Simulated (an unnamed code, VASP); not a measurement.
# Be2C: VASP beside the unnamed code, part 2 of 2

One calculation is typed for both programs; each brings its own data sets and cutoff. How far apart do they land?  The cell comes out of the VASP series on this material, whose earlier steps may have relaxed, scaled or displaced it; both programs get it as it stands.

VASP 6.6.1 and the unnamed code.

So far. Step 3 (unnamed code: single point, LDA): The run ends at a pressure of -8.65 GPa.

## 5. VASP: band structure, LDA

Level of this step: LDA; plane waves and PAW (Be, C) (VASP).

The same path points are solved in both programs, so levels can be compared one by one. The cell compared in this pair holds 20.60 Å³, against 20.30 Å³ for the pair before.

INCAR reads:

```
SYSTEM = Be2C
PREC = Accurate
ENCUT = 520
EDIFF = 1E-06
NELM = 100
ISMEAR = 0
SIGMA = 0.02
LREAL = .FALSE.
ALGO = Normal
GGA = CA
NBANDS = 17
LORBIT = 11
LWAVE = .FALSE.
LCHARG = .FALSE.
KPAR = 4
ISIF = 2
```

POSCAR reads:

```
Be2C
1.0
    0.0000000000      2.1758250000      2.1758250000
    2.1758250000      0.0000000000      2.1758250000
    2.1758250000      2.1758250000      0.0000000000
Be C
2 1
Direct
    0.2500000000      0.2500000000      0.2500000000
    0.7500000000      0.7500000000      0.7500000000
    0.0000000000      0.0000000000      0.0000000000
```

KPOINTS reads:

```
Automatic mesh
0
Gamma
12 12 12
0 0 0
```

KPOINTS_OPT reads:

```
Line mode
16
Line-mode
Reciprocal
  0.00000000   0.00000000   0.00000000 GAMMA
  0.50000000   0.00000000   0.50000000 X

  0.50000000   0.00000000   0.50000000 X
  0.50000000   0.25000000   0.75000000 W

  0.50000000   0.25000000   0.75000000 W
  0.37500000   0.37500000   0.75000000 K

  0.37500000   0.37500000   0.75000000 K
  0.00000000   0.00000000   0.00000000 GAMMA

  0.00000000   0.00000000   0.00000000 GAMMA
  0.50000000   0.50000000   0.50000000 L

  0.50000000   0.50000000   0.50000000 L
  0.62500000   0.25000000   0.62500000 U

  0.62500000   0.25000000   0.62500000 U
  0.50000000   0.25000000   0.75000000 W

  0.50000000   0.25000000   0.75000000 W
  0.50000000   0.50000000   0.50000000 L

  0.50000000   0.50000000   0.50000000 L
  0.37500000   0.37500000   0.75000000 K

  0.62500000   0.25000000   0.62500000 U
  0.50000000   0.00000000   0.50000000 X
```

The projector-augmented-wave data sets are Be and C (LDA family, release 64).

Command:

```bash
$ mpirun -np 4 vasp_std
```

Numbers of over 12 decimals in the logs are rounded to 6 here.

What it wrote:

```text
[... set-up lines as in an earlier step ...]
 entering main loop
       N       E                     dE             d eps       ncg     rms          rms(c)
DAV:   1    -0.129238188272E+00   -0.12924E+00   -0.35945E+03  2448   0.426E+02
DAV:   2    -0.201178179629E+02   -0.19989E+02   -0.19198E+02  3321   0.914E+01
DAV:   3    -0.205592282449E+02   -0.44141E+00   -0.43984E+00  2794   0.984E+00
DAV:   4    -0.205599080419E+02   -0.67980E-03   -0.67975E-03  3113   0.466E-01
[...]
DAV:   9    -0.193923475272E+02    0.51346E-03   -0.79940E-04  2913   0.127E-01    0.127E-01
DAV:  10    -0.193923327573E+02    0.14770E-04   -0.10892E-04  2838   0.485E-02    0.516E-03
DAV:  11    -0.193923323698E+02    0.38757E-06   -0.15847E-06  2537   0.649E-03
   1 F= -.19392332E+02 E0= -.19392332E+02  d E =-.124535E-45
 Start KPOINTS_OPT (optional k-point list driver)
k-point batch [1-72\160]
       N       E                     dE             ncg
DAV:   1     0.219296205902E+04   -0.17008E+05     2449
DAV:   2     0.795796135307E+03   -0.13972E+04     3222
DAV:   3     0.763608462144E+03   -0.32188E+02     2832
DAV:   4     0.763567478204E+03   -0.40984E-01     3142
DAV:   5     0.763567423947E+03   -0.54257E-04     3063
DAV:   6     0.763567423830E+03   -0.11727E-06     2649
[...]
k-point batch [145-160\160]
       N       E                     dE             ncg
DAV:   1     0.204740101477E+05   -0.57795E+04      544
DAV:   2     0.201716589526E+05   -0.30235E+03      701
DAV:   3     0.201661172138E+05   -0.55417E+01      717
DAV:   4     0.201661104393E+05   -0.67745E-02      655
DAV:   5     0.201661104323E+05   -0.70121E-05      744
DAV:   6     0.201661104323E+05   -0.95606E-08      663
```

OUTCAR, selected parts (step 5):

```text
  Total       -1.3901438     -1.3901438     -1.3901438     -0.0000000      0.0000000      0.0000000
  in kB     -108.1106347   -108.1106347   -108.1106347     -0.0000000      0.0000000      0.0000000
  external PRESSURE =    -108.1106347 kB  Pullay stress =       0.0000000 kB

 POSITION                                       TOTAL-FORCE (eV/Angst)
 -----------------------------------------------------------------------------------
      1.08791      1.08791      1.08791         0.000000     -0.000000     -0.000000
      3.26374      3.26374      3.26374        -0.000000      0.000000      0.000000
      0.00000      0.00000      0.00000         0.000000     -0.000000      0.000000
 -----------------------------------------------------------------------------------
    total drift:                               -0.000000      0.000000      0.000000

  FREE ENERGIE OF THE ION-ELECTRON SYSTEM (eV)
  ---------------------------------------------------
  free  energy   TOTEN  =       -19.3923323698 eV

  energy  without entropy=      -19.3923323698  energy(sigma->0) =      -19.39233237

[... 3 further parts left out ...]
[key lines of the parts left out:]
E-fermi :   7.5745
```

The run ends at a pressure of -10.81 GPa.

## 6. The unnamed code: band structure, LDA

The same cell, functional (in two slightly different forms), mesh and smearing now go to the unnamed code, which takes its cutoff from its data sets.

The cell comes out of the VASP series on this material, whose earlier steps may have relaxed, scaled or displaced it; both programs get it as it stands.

input.yaml reads:

```yaml
crystal:
  lattice:
    - [0.0, 2.175825, 2.175825]
    - [2.175825, 0.0, 2.175825]
    - [2.175825, 2.175825, 0.0]
  atoms:
    - { symbol: Be, position: [0.25, 0.25, 0.25] }
    - { symbol: Be, position: [0.75, 0.75, 0.75] }
    - { symbol: C, position: [0.0, 0.0, 0.0] }
hamiltonian:
  xc: lda
  pseudopotentials: { kind: paw }
kpoints:
  mp_grid: { grid: [12, 12, 12] }
  band_path:
    path:
      - [0.0, 0.0, 0.0]
      - [0.16667, 0.0, 0.16667]
      - [0.33333, 0.0, 0.33333]
      - [0.5, 0.0, 0.5]
      - [0.5, 0.08333, 0.58333]
      - [0.5, 0.18333, 0.68333]
      - [0.5, 0.25, 0.75]
      - [0.45, 0.3, 0.75]
      - [0.40833, 0.34167, 0.75]
      - [0.35, 0.35, 0.7]
      - [0.225, 0.225, 0.45]
      - [0.075, 0.075, 0.15]
      - [0.03333, 0.03333, 0.03333]
      - [0.23333, 0.23333, 0.23333]
      - [0.4, 0.4, 0.4]
      - [0.51667, 0.46667, 0.51667]
      - [0.55833, 0.38333, 0.55833]
      - [0.60833, 0.28333, 0.60833]
      - [0.60833, 0.25, 0.64167]
      - [0.55833, 0.25, 0.69167]
      - [0.51667, 0.25, 0.73333]
      - [0.5, 0.3, 0.7]
      - [0.5, 0.38333, 0.61667]
      - [0.5, 0.48333, 0.51667]
      - [0.475, 0.475, 0.55]
      - [0.425, 0.425, 0.65]
      - [0.38333, 0.38333, 0.73333]
      - [0.59167, 0.18333, 0.59167]
      - [0.55, 0.1, 0.55]
      - [0.5, 0.0, 0.5]
    npoints: 1
scf:
  occupations: { method: gaussian, width: 0.02 }
  n_extra_bands: 7
output:
  forces: true
  stress: true
  eigenvalues: true
  write_density: true
  write_potential: true
  elf: true
  volumetric_format: npy
```

Command:

```bash
$ dft run input.yaml --threads 2 --pin off --max-ram 4608MiB --backend cpu --events-out ev --progress --plain --runs-dir out
```

What it wrote:

```text
[...]
Crystal: 3 atoms, lattice volume = 20.602 Å³
Basis set: ecut = 420 eV, 411 PW (Γ)
Bands: 11, of which v1, the nominal top of the filled ones, is band 4 counted from 1 (3 counted from 0)
Symmetry: 48 space group operations
[...]
k-points: 72 of 1728
[...]
--- Band table (eV; the first three rows and the last of 72) ---
  k-point 0: bands = [-5.5701, 9.1847, 9.1847, 9.1847, 13.1867, 13.1867, 13.1867, 15.8682, ... 3 higher]
  k-point 1: bands = [-5.4612, 8.2213, 8.9651, 8.9651, 13.5042, 13.5042, 13.8248, 16.1123, ... 3 higher]
  k-point 2: bands = [-5.1370, 6.3742, 8.4969, 8.4969, 14.1450, 14.1450, 14.6844, 16.8066, ... 3 higher]
  k-point 71: bands = [-1.6877, 2.9973, 3.3810, 3.3810, 14.8227, 17.1814, 18.5646, 18.5646, ... 3 higher]
[key lines of the parts left out:]
SCF converged after 6 iterations
Free energy (F): -420.313906 eV
Fermi energy:    9.773177 eV
P = ⅓ Tr σ = -11.3605 GPa (-113.605 kbar)
```

The job ended after 2.2 s (2 threads of Intel Xeon Platinum 8488C (Sapphire Rapids), shared host; peak memory 0.32 GiB; 1.7 s of CPU time).

## 7. Comparison

Both answers:

```
                     quantity  unnamed   VASP  difference
               pressure (GPa)  -11.36  -10.81       -0.55
gap over the path points (eV)   1.177   1.169      +0.008
```

Levels at points of the path, from each program's valence-band top (eV; 3 filled, then empty):

| k (reciprocal lattice) | unnamed code | VASP |
| --- | --- | --- |
| 0.000 0.000 0.000 | 0.00 0.00 0.00 4.00 4.00 4.00 | 0.00 0.00 0.00 4.00 4.00 4.00 |
| 0.167 0.000 0.167 | -1.93 -1.93 -1.63 4.40 6.02 6.46 | -1.93 -1.93 -1.63 4.40 6.03 6.46 |
| 0.333 0.000 0.333 | -4.62 -3.96 -3.96 2.46 5.25 10.08 | -4.62 -3.96 -3.96 2.46 5.25 10.08 |
| 0.500 0.000 0.500 | -6.64 -4.68 -4.68 1.18 5.70 12.92 | -6.64 -4.68 -4.68 1.17 5.70 12.93 |
| 0.500 0.083 0.583 | -6.54 -5.12 -4.86 2.03 6.17 11.96 | -6.54 -5.12 -4.86 2.02 6.16 11.97 |
| 0.500 0.183 0.683 | -6.17 -5.97 -5.39 4.42 7.80 9.30 | -6.17 -5.97 -5.39 4.41 7.80 9.30 |
| 0.500 0.250 0.750 | -6.19 -5.80 -5.80 5.64 8.00 9.38 | -6.19 -5.80 -5.80 5.63 8.00 9.38 |
| 0.450 0.300 0.750 | -6.51 -6.04 -4.94 4.68 8.39 9.02 | -6.51 -6.04 -4.94 4.68 8.39 9.02 |
| 0.408 0.342 0.750 | -6.71 -6.15 -4.19 3.61 8.23 10.24 | -6.71 -6.15 -4.19 3.61 8.23 10.24 |
| 0.350 0.350 0.700 | -7.08 -5.96 -3.64 3.69 9.23 10.82 | -7.08 -5.96 -3.64 3.69 9.23 10.82 |

Among the levels compared (up to four filled and three empty ones at each point), filled levels agree within 3 meV and empty ones within 9 meV. The unnamed code's pressure holds a Pulay correction of 0.36 GPa; VASP's holds none.

## 8. Outcome

* difference in gap on the k mesh (single point, LDA): 0.0084 eV
* difference in pressure (single point, LDA): -0.58 GPa
* difference in gap over the path points (band structure, LDA): 0.0081 eV
* difference in pressure (band structure, LDA): -0.55 GPa

The difference in pressure is -0.58 GPa (single point, LDA), within the 1 GPa picked in this series as the mark of a large difference. 1 further run on this material is not shown. Differences of this kind measure data sets and numerical settings, not the functional's error against experiment.

[Lines on the potential files, build, host, timing and source positions are cut from VASP's logs without a mark.]

[Logs are printed without paths, hosts, clocks, repeated set-up lines and the standing remarks that a program may print on its own settings, such as how far it seeks lower states.]

[Hosts, paths, dates, database ids (printed as entryN), source tags and the programs' standing remarks are cut or masked in the printed files.]
